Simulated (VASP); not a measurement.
CuTe, 4 atoms in the cell. Symmetry: Pmmn, No. 59, orthorhombic system. The conventional cell has a = 3.100 Å, b = 4.020 Å, c = 6.860 Å, α = 90.00°, β = 90.00°, γ = 90.00°. Cu (site symmetry mm2) has 4 Te at 2.54 to 2.73 Å and 4 Cu at 2.63 Å as nearest neighbours. Around Te (site symmetry mm2) lie 4 Cu at 2.54 to 2.73 Å. 

| Item | Value |
| --- | --- |
| Program | VASP 6.6.1 |
| Task | single point |
| Functional | PBE |
| Potentials or basis | VASP PAW PBE potentials, release 64 (Cu, Te) |
| Cutoff | 520 eV |
| k mesh | 6 × 5 × 3 |
| Occupations | gaussian, width 0.05 eV |
| Spin | collinear spin, random start |
| Starting moments | [-0.45, -0.63, 0.0, 0.0] μB |
| Hubbard terms | Cu d U = 2 eV |
| Further INCAR settings | ALGO = Normal; EDIFF = 1e-06; NBANDS = 29 |

Potentials or basis: VASP PAW PBE potentials, release 64 (Cu, Te).

Launch:

```console
$ cat potpaw_PBE.64/Cu/POTCAR potpaw_PBE.64/Te/POTCAR > POTCAR
$ mpirun -np 1 vasp_std > vasp.out
```

Hardware: 1 thread of AMD EPYC 7571, on a shared host.

Q: How long does it take, and how much memory?

A: Run time: 4.4 min on 1 thread of AMD EPYC 7571 (shared host), peak memory 0.23 GiB. Counts: scf iterations 15, k points 24.
